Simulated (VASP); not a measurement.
# SrCo2P2 (I4/mmm) in VASP: single point with PBE

Aim: the single point of SrCo2P2 with PBE.

Program: VASP 6.6.1. These are calculated values, not measurements. Logs are shortened: lines on timing, memory, paths and dates and some standing lists are left out, and cuts for length are marked.

**1. The crystal as given**

Symmetry: I4/mmm, No. 139, tetragonal system. Conventional cell: a = 3.795 Å, b = 3.795 Å, c = 11.464 Å, α = 90.00°, β = 90.00°, γ = 90.00°. Sr (site symmetry 4/mmm) is surrounded by 8 P at 3.21 Å and 8 Co at 3.44 Å. Around Co (site symmetry -4m2) lie 4 P at 2.19 Å. P (site symmetry 4mm) has 4 Co at 2.19 Å as nearest neighbours.

The cell is a database's computed one.

**2. Single point, PBE, collinear spin, typed start**

INCAR

```
SYSTEM = SrCo2P2
PREC = Accurate
ENCUT = 520
EDIFF = 1E-6
ISMEAR = 0
SIGMA = 0.1
LREAL = .FALSE.
LASPH = .TRUE.
NELM = 150
ALGO = Fast
ISIF = 2
LWAVE = .FALSE.
LCHARG = .TRUE.
ISPIN = 2
MAGMOM = 0 3 3 0 0
LORBIT = 11
LMAXMIX = 4
GGA = PE
LELF = .TRUE.
LVHAR = .TRUE.
NBANDS = 31
```

KPOINTS

```
Automatic mesh
0
G
  6 6 6
  0 0 0
```

POSCAR

```
SrCo2P2
1.0
   -1.8972690000      1.8972690000      5.7321110000
    1.8972690000     -1.8972690000      5.7321110000
    1.8972690000      1.8972690000     -5.7321110000
Sr Co P
1 2 2
Direct
    0.0000000000      0.0000000000      0.0000000000
    0.7500000000      0.2500000000      0.5000000000
    0.2500000000      0.7500000000      0.5000000000
    0.6540440000      0.6540440000      0.0000000000
    0.3459560000      0.3459560000      0.0000000000
```

Potentials or basis: VASP PAW PBE potentials, release 64 (Sr_sv, Co, P).

The run is started by

```bash
$ cat potpaw_PBE.64/Sr_sv/POTCAR potpaw_PBE.64/Co/POTCAR potpaw_PBE.64/P/POTCAR > POTCAR
$ mpirun -np 1 vasp_std > vasp.out
```

OUTCAR:

```text
SYSTEM = SrCo2P2
   PREC = Accurate
   ENCUT = 520
   EDIFF = 1E-6
   ISMEAR = 0
   LREAL = .FALSE.
   LASPH = .TRUE.
   NELM = 150
   ISIF = 2
   ISPIN = 2
   LORBIT = 11
   GGA = PE

 ion  position               nearest neighbor table
   1  0.000  0.000  0.000-   4 3.21   4 3.21   4 3.21   5 3.21   5 3.21   5 3.21   4 3.21   5 3.21
                             2 3.44   3 3.44   2 3.44   3 3.44   2 3.44   2 3.44   3 3.44   3 3.44
   2  0.750  0.250  0.500-   5 2.19   4 2.19   5 2.19   4 2.19   3 2.68   3 2.68   3 2.68   3 2.68
                             1 3.44   1 3.44   1 3.44   1 3.44
   3  0.250  0.750  0.500-   5 2.19   4 2.19   5 2.19   4 2.19   2 2.68   2 2.68   2 2.68   2 2.68
                             1 3.44   1 3.44   1 3.44   1 3.44
   4  0.654  0.654  0.000-   3 2.19   2 2.19   2 2.19   3 2.19   1 3.21   1 3.21   1 3.21   1 3.21
                             1 3.97
   5  0.346  0.346  0.000-   2 2.19   3 2.19   3 2.19   2 2.19   1 3.21   1 3.21   1 3.21   1 3.21
                             1 3.97

  LATTYP: Found a body centered tetragonal cell.
 ALAT       =     3.7945380000
 C/A-ratio  =     3.0212431658

  Lattice vectors:

 A1 = (  -1.8972690000,   1.8972690000,   5.7321110000)
 A2 = (   1.8972690000,  -1.8972690000,   5.7321110000)
 A3 = (   1.8972690000,   1.8972690000,  -5.7321110000)

Analysis of symmetry for initial positions (statically):
=====================================================================
 Subroutine PRICEL returns:
 Original cell was already a primitive cell.

 Routine SETGRP: Setting up the symmetry group for a
 body centered tetragonal supercell.

 Subroutine GETGRP returns: Found 16 space group operations
 (whereof 16 operations were pure point group operations)
 out of a pool of 16 trial point group operations.

The static configuration has the point symmetry D_4h.

Analysis of symmetry for dynamics (positions and initial velocities):
=====================================================================
 Subroutine PRICEL returns:
 Original cell was already a primitive cell.

 Routine SETGRP: Setting up the symmetry group for a
 body centered tetragonal supercell.

 Subroutine GETGRP returns: Found 16 space group operations
 (whereof 16 operations were pure point group operations)
 out of a pool of 16 trial point group operations.

The dynamic configuration has the point symmetry D_4h.

Analysis of structural, dynamic, and magnetic symmetry:
=====================================================================
 Subroutine PRICEL returns:
 Original cell was already a primitive cell.

 Routine SETGRP: Setting up the symmetry group for a
 body centered tetragonal supercell.

 Subroutine GETGRP returns: Found 16 space group operations
 (whereof 16 operations were pure point group operations)
 out of a pool of 16 trial point group operations.

The overall configuration has the point symmetry D_4h.

 Subroutine INISYM returns: Found 16 space group operations
 (whereof 16 operations are pure point group operations),
 and found     1 'primitive' translations

----------------------------------------------------------------------------------------

                                     Primitive cell

  volume of cell :      82.5339

  direct lattice vectors                    reciprocal lattice vectors
    -1.897269000  1.897269000  5.732111000     0.000000000  0.263536694  0.087227899
     1.897269000 -1.897269000  5.732111000     0.263536694  0.000000000  0.087227899
     1.897269000  1.897269000 -5.732111000     0.263536694  0.263536694  0.000000000

  length of vectors
     6.329009072  6.329009072  6.329009072     0.277597362  0.277597362  0.372697167

  position of ions in fractional coordinates (direct lattice)
     0.000000000  0.000000000  0.000000000
     0.750000000  0.250000000  0.500000000
     0.250000000  0.750000000  0.500000000
     0.654044000  0.654044000  0.000000000
     0.345956000  0.345956000  0.000000000

  ion indices of the primitive-cell ions
   primitive index   ion index
                 1           1
                 2           2
                 3           3
                 4           4
                 5           5

----------------------------------------------------------------------------------------

 KPOINTS: Automatic mesh

Automatic generation of k-mesh.
 Grid dimensions read from file:
 generate k-points for:    6    6    6

 Generating k-lattice:

[... 44 lines left out ...]
   number of dos      NEDOS =    301   number of ions     NIONS =      5
   total plane-waves  NPLWV = 110592
   dimension x,y,z NGX =    48 NGY =   48 NGZ =   48
   dimension x,y,z NGXF=    96 NGYF=   96 NGZF=   96
   ions per type =               1   2   2
   NGX,Y,Z   is equivalent  to a cutoff of  12.61, 12.61, 12.61 a.u.
   NGXF,Y,Z  is equivalent  to a cutoff of  25.22, 25.22, 25.22 a.u.
 SYSTEM =  SrCo2P2
   PREC   = accura    normal or accurate (medium, high low for compatibility)
   ISTART =      0    job   : 0-new  1-cont  2-samecut
   ICHARG =      2    charge: 1-file 2-atom 10-const
   ISPIN  =      2    spin polarized calculation?
   LNONCOLLINEAR =      F non collinear calculations
   LSORBIT =      F    spin-orbit coupling
   LASPH  =      T    aspherical Exc in radial PAW
   ENCUT  =  520.0 eV  38.22 Ry    6.18 a.u.  11.77 11.77 11.77*2*pi/ulx,y,z
   NELM   =    150;   NELMIN=  2; NELMDL= -5     # of ELM steps
   EDIFF  = 0.1E-05   stopping-criterion for ELM
   LREAL  =      F    real-space projection
   EDIFFG = 0.1E-04   stopping-criterion for IOM
   NSW    =      0    number of steps for IOM
   IBRION =     -1    ionic relax: 0-MD 1-quasi-New 2-CG
   NFREE  =      0    steps in history (QN), initial steepest desc. (CG)
   ISIF   =      2    stress and relaxation
   ISYM   =      2    0-nonsym 1-usesym 2-fastsym
   POTIM  = 0.5000    time-step for ionic-motion
   TEBEG  =    0.0;   TEEND  =   0.0 temperature during run
   PSTRESS=    0.0 pullay stress
   NELECT =      38.0000    total number of electrons
   NUPDOWN=      -1.0000    fix difference up-down
   EMIN   =  10.00;   EMAX   =-10.00  energy-range for DOS
   EFERMI =   0.00;   METHOD = LEGACY
   ISMEAR =     0;   SIGMA  =   0.10  broadening in eV -4-tet -1-fermi 0-gaus
   EFERMI_NEDOS =   21; number of points for ismear=-14 and -15
   IALGO  =     68    algorithm
   IMIX   =      4    mixing-type and parameters
     AMIX     =   0.40;   BMIX     =  1.00
     AMIX_MAG =   1.60;   BMIX_MAG =  1.00
  volume/ion in A,a.u.               =      16.51       111.39
  Fermi-wavevector in a.u.,A,eV,Ry     =   1.264130  2.388860 21.742461  1.598026
  Thomas-Fermi vector in A             =   2.397452
   LORBIT       =     11    0 simple, 1 ext, 2 COOP (PROOUT), +10 PAW based schemes
   GGA     = PE    functional components
   LHFCALC =     F    Hartree Fock is set to
   AEXX    =    0.0000 exact exchange contribution
   IVDW    =     0    specifies the selected vdW correction
   LEPSILON=     F    determine dielectric tensor
   LRPA    =     F    only Hartree local field effects (RPA)
 spin polarized calculation
 RMM-DIIS sequential band-by-band and
 Gauss-broadening in eV      SIGMA  =   0.10
  energy-cutoff  :      520.00
  volume of cell :       82.53
 maximum number of plane-waves:      2236
   NGX = 23   NGY = 23   NGZ = 23

 number of electron      38.0000000 magnetization       0.9899925

 Free energy of the ion-electron system (eV)
  ---------------------------------------------------
  ext. energy  EPLUGINS =         0.00000000
  ---------------------------------------------------
  free energy    TOTEN  =       -30.69342241 eV

  energy without entropy =      -30.68037843  energy(sigma->0) =      -30.68690042

 E-fermi :   7.3324     XC(G=0): -10.9499

 val. band max:        7.3262764301   @ k =  -0.1667   0.1667   0.1667
 cond. band min:       7.3453314165   @ k =   0.3333  -0.0000   0.0000
 fundamental gap:      0.0190549864
 Fermi energy:         7.3323792954

 spin component 1

 k-point     1 :       0.0000    0.0000    0.0000
  band No.  band energies     occupation
      1     -28.0836      1.00000
      2     -10.1720      1.00000
      3     -10.0319      1.00000
      4     -10.0319      1.00000
      5      -5.5097      1.00000
      6      -3.1526      1.00000
[... 805 lines left out ...]
     30      13.7522      0.00000
     31      15.2986      0.00000

 [... further k-points ...]

 spin component 2

 k-point     1 :       0.0000    0.0000    0.0000
  band No.  band energies     occupation
      1     -28.0778      1.00000
      2     -10.1707      1.00000
      3     -10.0218      1.00000
      4     -10.0218      1.00000
      5      -5.4974      1.00000
      6      -3.1320      1.00000
[... 805 lines left out ...]
     30      13.7782      0.00000
     31      15.3931      0.00000

 [... further k-points ...]

------------------------ aborting loop because EDIFF is reached ----------------------------------------

  FORCE on cell =-STRESS in cart. coord.  units (eV):
  Direction    XX          YY          ZZ          XY          YZ          ZX
  --------------------------------------------------------------------------------------
  -------------------------------------------------------------------------------------
  Total        1.1259357      1.1259357      1.1532102      0.0000000     -0.0000000      0.0000000
  in kB       21.8570612     21.8570612     22.3865236      0.0000000     -0.0000000      0.0000000
  external PRESSURE =      22.0335487 kB  Pullay stress =       0.0000000 kB

 VOLUME and BASIS-vectors are now :
 -----------------------------------------------------------------------------
  energy-cutoff  :      520.00
  volume of cell :       82.53
      direct lattice vectors                 reciprocal lattice vectors
    -1.897269000  1.897269000  5.732111000     0.000000000  0.263536694  0.087227899
     1.897269000 -1.897269000  5.732111000     0.263536694  0.000000000  0.087227899
     1.897269000  1.897269000 -5.732111000     0.263536694  0.263536694  0.000000000

 POSITION                                       TOTAL-FORCE (eV/Angst)
 -----------------------------------------------------------------------------------
      0.00000      0.00000      0.00000        -0.000000     -0.000000     -0.000000
     -0.00000      1.89727      2.86606        -0.000000     -0.000000     -0.000000
      1.89727     -0.00000      2.86606        -0.000000     -0.000000     -0.000000
      0.00000      0.00000      7.49811        -0.000000     -0.000000     -0.469398
      0.00000      0.00000      3.96612         0.000000      0.000000      0.469398
 -----------------------------------------------------------------------------------
    total drift:                                0.000000     -0.000000      0.000000

  FREE ENERGIE OF THE ION-ELECTRON SYSTEM (eV)
  ---------------------------------------------------
  free  energy   TOTEN  =       -30.6934224069 eV

  energy  without entropy=      -30.6803784279  energy(sigma->0) =      -30.68690042

 total charge

# of ion       s       p       d       tot
------------------------------------------
    1        2.006   5.781   0.248   8.035
    2        0.464   0.588   7.509   8.562
    3        0.464   0.588   7.509   8.562
    4        1.029   1.485   0.000   2.514
    5        1.029   1.485   0.000   2.514
--------------------------------------------------
tot          4.992   9.928  15.266  30.186

 magnetization (x)

# of ion       s       p       d       tot
------------------------------------------
    1        0.001   0.002   0.006   0.008
    2        0.009   0.000   0.466   0.474
    3        0.009   0.000   0.466   0.474
    4        0.001   0.007   0.000   0.007
    5        0.001   0.007   0.000   0.007
--------------------------------------------------
tot          0.019   0.015   0.937   0.971
```

Run time: 7.5 min. Hardware: 1 thread of Intel Xeon Platinum 8559C (Emerald Rapids), shared host; peak memory 0.48 GiB.

Results:

- Free energy: -30.6934 eV
- Pressure: 2.2 GPa
- Largest force: 0.469 eV/Å
- Band gap on the k mesh: none (metal or under the smearing width)
- Net moment: 0.99 μB per cell
- Site moments: Sr +0.01; Co +0.47; P +0.01 μB
- Valence electrons inside the program's atomic spheres: Sr 8.04; Co 8.56; P 2.51

Forces in eV/Å, atoms in the order of the input:
```
Sr   0.000  0.000  0.000
Co   0.000  0.000  0.000
Co   0.000  0.000  0.000
P    0.000  0.000 -0.469
P    0.000  0.000  0.469
```

Caveat: the k mesh is coarse (spacing up to 0.39 Å⁻¹), so the values aren't converged.
